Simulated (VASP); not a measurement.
# InW2 (I4/mcm) in VASP: single point with r2SCAN

Aim: the single point of InW2 with r2SCAN.

All numbers are computed with VASP 6.6.1; they aren't measurements. Logs are shortened: lines on timing, memory, paths and dates and some standing lists are left out, and cuts for length are marked.

## 1. The cell of the first run

Symmetry: I4/mcm, No. 140, tetragonal system. Conventional cell: a = 6.087 Å, b = 6.087 Å, c = 5.213 Å, α = 90.00°, β = 90.00°, γ = 90.00°. Within 3.4 Å of In (site symmetry 422) lie 2 In at 2.61 Å and 8 W at 2.61 Å. Within 3.4 Å of W (site symmetry m2m) lie 4 In at 2.61 Å and 11 W at 2.93 to 3.33 Å.

## 2. Single point, r2SCAN

POSCAR reads:

```
InW2
1.0
   -3.0437330225      3.0437330225      2.6065439563
    3.0437330225     -3.0437330225      2.6065439563
    3.0437330225      3.0437330225     -2.6065439563
In W
2 4
Direct
    0.2500000000      0.2500000000      0.0000000000
    0.7500000000      0.7500000000      0.0000000000
    0.6699374032      0.1699374032      0.8398748064
    0.1699374032      0.3300625968      0.5000000000
    0.3300625968      0.8300625968      0.1601251936
    0.8300625968      0.6699374032      0.5000000000
```

INCAR.step1 reads:

```
SYSTEM = InW2
PREC     = Accurate       ! precision mode
ENCUT    = 520            ! plane-wave cutoff, eV
ISMEAR   = 0              ! smearing method
SIGMA    = 0.1            ! smearing width, eV
LREAL    = .False.        ! projectors in reciprocal space
LASPH    = .True.         ! aspherical terms in the spheres
NELM     = 60             ! most SCF steps
NBANDS   = 50             ! bands
GGA      = PE             ! functional
ALGO     = Normal         ! electronic algorithm
EDIFF    = 1E-4           ! SCF threshold, eV
LWAVE    = .True.         ! write WAVECAR
LCHARG   = .False.        ! write CHGCAR
```

INCAR.step2 reads:

```
SYSTEM = InW2
PREC     = Accurate       ! precision mode
ENCUT    = 520            ! plane-wave cutoff, eV
EDIFF    = 1E-7           ! SCF threshold, eV
ISMEAR   = 0              ! smearing method
SIGMA    = 0.1            ! smearing width, eV
LREAL    = .False.        ! projectors in reciprocal space
LASPH    = .True.         ! aspherical terms in the spheres
NELM     = 60             ! most SCF steps
ALGO     = Normal         ! electronic algorithm
ISIF     = 2              ! what is computed and relaxed
LWAVE    = .False.        ! write WAVECAR
LCHARG   = .True.         ! write CHGCAR
METAGGA  = R2SCAN         ! meta-GGA
LMIXTAU  = .True.       
LELF     = .True.         ! ELF
LVHAR    = .True.       
NBANDS   = 50             ! bands
ISTART   = 1
```

KPOINTS reads:

```
regular mesh
0
Gamma
  4 4 4
  0 0 0
```

Potentials or basis: VASP PAW PBE potentials, release 64 (In_d, W_sv).

Launch:

```bash
> cat potpaw_PBE.64/In_d/POTCAR potpaw_PBE.64/W_sv/POTCAR > POTCAR
> cp INCAR.step1 INCAR
> mpirun -np 1 vasp_std > vasp.out
> cp INCAR.step2 INCAR
> mpirun -np 1 vasp_std > vasp.out
```

OUTCAR:

```text
SYSTEM = InW2
   PREC = Accurate
   ENCUT = 520
   EDIFF = 1E-7
   ISMEAR = 0
   LREAL = .False.
   LASPH = .True.
   NELM = 60
   ISIF = 2
   METAGGA = R2SCAN
   ISTART = 1

 ion  position               nearest neighbor table
   1  0.250  0.250  0.000-   2 2.61   2 2.61   3 2.61   5 2.61   4 2.61   6 2.61   6 2.61   4 2.61
                             3 2.61   5 2.61
   2  0.750  0.750  0.000-   1 2.61   1 2.61   3 2.61   5 2.61   6 2.61   4 2.61   4 2.61   6 2.61
                             5 2.61   3 2.61
   3  0.670  0.170  0.840-   1 2.61   2 2.61   1 2.61   2 2.61   5 2.93   5 2.95   5 2.95   6 3.20
                             4 3.20   4 3.20   6 3.20   6 3.33   4 3.33   4 3.33   6 3.33
   4  0.170  0.330  0.500-   2 2.61   1 2.61   1 2.61   2 2.61   6 2.93   6 2.95   6 2.95   3 3.20
                             5 3.20   5 3.20   3 3.20   3 3.33   5 3.33   3 3.33   5 3.33
   5  0.330  0.830  0.160-   1 2.61   2 2.61   1 2.61   2 2.61   3 2.93   3 2.95   3 2.95   6 3.20
                             4 3.20   6 3.20   4 3.20   4 3.33   6 3.33   6 3.33   4 3.33
   6  0.830  0.670  0.500-   1 2.61   2 2.61   2 2.61   1 2.61   4 2.93   4 2.95   4 2.95   5 3.20
                             3 3.20   3 3.20   5 3.20   5 3.33   3 3.33   3 3.33   5 3.33

  LATTYP: Found a body centered tetragonal cell.
 ALAT       =     6.0874660450
 C/A-ratio  =     0.8563641873

  Lattice vectors:

 A1 = (  -3.0437330225,   3.0437330225,   2.6065439563)
 A2 = (   3.0437330225,  -3.0437330225,   2.6065439563)
 A3 = (   3.0437330225,   3.0437330225,  -2.6065439563)

Analysis of symmetry for initial positions (statically):
=====================================================================
 Subroutine PRICEL returns:
 Original cell was already a primitive cell.

 Routine SETGRP: Setting up the symmetry group for a
 body centered tetragonal supercell.

 Subroutine GETGRP returns: Found 16 space group operations
 (whereof  8 operations were pure point group operations)
 out of a pool of 16 trial point group operations.

The static configuration has the point symmetry C_4h.
 The point group associated with its full space group is D_4h.

Analysis of symmetry for dynamics (positions and initial velocities):
=====================================================================
 Subroutine PRICEL returns:
 Original cell was already a primitive cell.

 Routine SETGRP: Setting up the symmetry group for a
 body centered tetragonal supercell.

 Subroutine GETGRP returns: Found 16 space group operations
 (whereof  8 operations were pure point group operations)
 out of a pool of 16 trial point group operations.

[... 102 lines left out ...]
   NFREE  =      0    steps in history (QN), initial steepest desc. (CG)
   ISIF   =      2    stress and relaxation
   ISYM   =      2    0-nonsym 1-usesym 2-fastsym
   POTIM  = 0.5000    time-step for ionic-motion
   TEBEG  =    0.0;   TEEND  =   0.0 temperature during run
   PSTRESS=    0.0 pullay stress
   NELECT =      82.0000    total number of electrons
   NUPDOWN=      -1.0000    fix difference up-down
   EMIN   =  10.00;   EMAX   =-10.00  energy-range for DOS
   EFERMI =   0.00;   METHOD = LEGACY
   ISMEAR =     0;   SIGMA  =   0.10  broadening in eV -4-tet -1-fermi 0-gaus
   EFERMI_NEDOS =   21; number of points for ismear=-14 and -15
   IALGO  =     38    algorithm
   IMIX   =      4    mixing-type and parameters
     AMIX     =   0.40;   BMIX     =  1.00
     AMIX_MAG =   1.60;   BMIX_MAG =  1.00
  volume/ion in A,a.u.               =      16.10       108.64
  Fermi-wavevector in a.u.,A,eV,Ry     =   1.550125  2.929312 32.693271  2.402888
  Thomas-Fermi vector in A             =   2.654833
   LORBIT       =      0    0 simple, 1 ext, 2 COOP (PROOUT), +10 PAW based schemes
   METAGGA = R2SCAN    functional components
   LHFCALC =     F    Hartree Fock is set to
   AEXX    =    0.0000 exact exchange contribution
   IVDW    =     0    specifies the selected vdW correction
   LEPSILON=     F    determine dielectric tensor
   LRPA    =     F    only Hartree local field effects (RPA)
 non-spin polarized calculation
 Gauss-broadening in eV      SIGMA  =   0.10
  energy-cutoff  :      520.00
  volume of cell :       96.59
 maximum number of plane-waves:      2645
 NGX is ok and might be reduce to    40
   NGX = 19   NGY = 19   NGZ = 19

 number of electron      81.9999996 magnetization

 Free energy of the ion-electron system (eV)
  ---------------------------------------------------
  ext. energy  EPLUGINS =         0.00000000
  ---------------------------------------------------
  free energy    TOTEN  =      -241.86885626 eV

  energy without entropy =     -241.84643096  energy(sigma->0) =     -241.85764361

 E-fermi :  12.0275     XC(G=0): -14.5315

 val. band max:       11.9094154133   @ k =  -0.2500   0.2500   0.0000
 cond. band min:      12.0298931009   @ k =   0.5000   0.2500   0.0000
 fundamental gap:      0.1204776876
 Fermi energy:        12.0274785512

 k-point     1 :       0.0000    0.0000    0.0000
  band No.  band energies     occupation
      1     -64.1881      2.00000
      2     -64.1607      2.00000
      3     -64.1340      2.00000
      4     -64.1340      2.00000
      5     -28.0237      2.00000
      6     -28.0237      2.00000
[... 678 lines left out ...]
     49      14.8190      0.00000
     50      14.8190      0.00000

------------------------ aborting loop because EDIFF is reached ----------------------------------------

  FORCE on cell =-STRESS in cart. coord.  units (eV):
  Direction    XX          YY          ZZ          XY          YZ          ZX
  --------------------------------------------------------------------------------------
  -------------------------------------------------------------------------------------
  Total       18.4699686     18.4699686     17.3887191      0.0000000      0.0000000      0.0000000
  in kB      306.3646005    306.3646005    288.4297265      0.0000000      0.0000000      0.0000000
  external PRESSURE =     300.3863092 kB  Pullay stress =       0.0000000 kB

 VOLUME and BASIS-vectors are now :
 -----------------------------------------------------------------------------
  energy-cutoff  :      520.00
  volume of cell :       96.59
      direct lattice vectors                 reciprocal lattice vectors
    -3.043733023  3.043733023  2.606543956     0.000000000  0.164271964  0.191824887
     3.043733023 -3.043733023  2.606543956     0.164271964  0.000000000  0.191824887
     3.043733023  3.043733023 -2.606543956     0.164271964  0.164271964  0.000000000

 POSITION                                       TOTAL-FORCE (eV/Angst)
 -----------------------------------------------------------------------------------
      0.00000      0.00000      1.30327        -0.000000     -0.000000     -0.000000
      0.00000      0.00000      3.90982        -0.000000     -0.000000     -0.000000
      1.03449      4.07822      0.00000        -1.848546     -1.848546     -0.000000
      2.00924      1.03449      0.00000         1.848546     -1.848546     -0.000000
      2.00924     -1.03449      2.60654         1.848546      1.848546      0.000000
      1.03449      2.00924      2.60654        -1.848546      1.848546     -0.000000
 -----------------------------------------------------------------------------------
    total drift:                                0.000000     -0.000000     -0.000000

  FREE ENERGIE OF THE ION-ELECTRON SYSTEM (eV)
  ---------------------------------------------------
  free  energy   TOTEN  =      -241.8688562556 eV

  energy  without entropy=     -241.8464309577  energy(sigma->0) =     -241.85764361
```

OUTCAR.step1:

```text
SYSTEM = InW2
   PREC = Accurate
   ENCUT = 520
   ISMEAR = 0
   LREAL = .False.
   LASPH = .True.
   NELM = 60
[... 920 lines left out ...]
      2.00924      1.03449      0.00000         1.858618     -1.858618      0.000000
      2.00924     -1.03449      2.60654         1.858618      1.858618      0.000000
      1.03449      2.00924      2.60654        -1.858618      1.858618     -0.000000
 -----------------------------------------------------------------------------------
    total drift:                                0.000000     -0.000000     -0.000000

  FREE ENERGIE OF THE ION-ELECTRON SYSTEM (eV)
  ---------------------------------------------------
  free  energy   TOTEN  =       -48.0652553357 eV

  energy  without entropy=      -48.0406994106  energy(sigma->0) =      -48.05297737
```

OSZICAR.step1:

```text
N       E                     dE             d eps       ncg     rms          rms(c)
DAV:   1     0.113712373348E+04    0.11371E+04   -0.43897E+04  1316   0.226E+03
DAV:   2     0.637895184494E+02   -0.10733E+04   -0.10491E+04  1300   0.671E+02
DAV:   3    -0.445322625266E+02   -0.10832E+03   -0.10166E+03  1466   0.203E+02
DAV:   4    -0.509820120035E+02   -0.64497E+01   -0.61854E+01  1728   0.450E+01
DAV:   5    -0.512495930930E+02   -0.26758E+00   -0.26598E+00  1784   0.861E+00    0.392E+01
DAV:   6    -0.485877352923E+02    0.26619E+01   -0.54008E+00  1512   0.136E+01    0.143E+01
DAV:   7    -0.481024530400E+02    0.48528E+00   -0.16754E+00  1610   0.840E+00    0.200E+00
DAV:   8    -0.480679420881E+02    0.34511E-01   -0.86608E-02  1776   0.250E+00    0.833E-01
DAV:   9    -0.480652910722E+02    0.26510E-02   -0.93498E-03  1746   0.782E-01    0.324E-01
DAV:  10    -0.480653141927E+02   -0.23120E-04   -0.10071E-03  1632   0.242E-01    0.112E-01
DAV:  11    -0.480652553357E+02    0.58857E-04   -0.92214E-05   798   0.759E-02
   1 F= -.48065255E+02 E0= -.48052977E+02  d E =-.245559E-01
```

It took 6.2 min on 1 thread of Oxide Virtual Turin-like, shared host; peak memory 0.24 GiB.

What came out:

```
Free energy            : -241.8689 eV
Pressure               : 30.0 GPa
Largest force          : 2.614 eV/Å
Band gap on the k mesh : zero (bands 41 and 42 overlap by 0.56 eV)
```

Forces on the atoms (eV/Å):
```
In   0.000  0.000  0.000
In   0.000  0.000  0.000
W   -1.849 -1.849  0.000
W    1.849 -1.849  0.000
W    1.849  1.849  0.000
W   -1.849  1.849  0.000
```

Levels at points of the mesh, in eV from the Fermi level:
```tsv
k point	band 39	band 40	band 41	band 42	band 43	band 44
(0.00, 0.00, 0.00)	-1.27	-1.23	-0.20	0.32	0.32	1.05
(0.50, 0.00, 0.00)	-1.75	-1.75	0.29	0.29	1.36	1.36
(0.50, 0.50, 0.00)	-0.81	-0.67	-0.33	0.04	0.13	0.32
(0.50, 0.50, 0.50)	-1.44	-1.42	-0.83	0.23	0.23	0.28
```

Caveat: the k points lie up to 0.40 Å⁻¹ apart, too coarse for converged energies and pressures of a metal; the PAW data sets were made with another functional, which shifts forces and pressure a little; spin-orbit coupling is left out, which moves the levels of the heavy elements.

The gap in the log of VASP goes by the Fermi energy; the results here count the filled bands.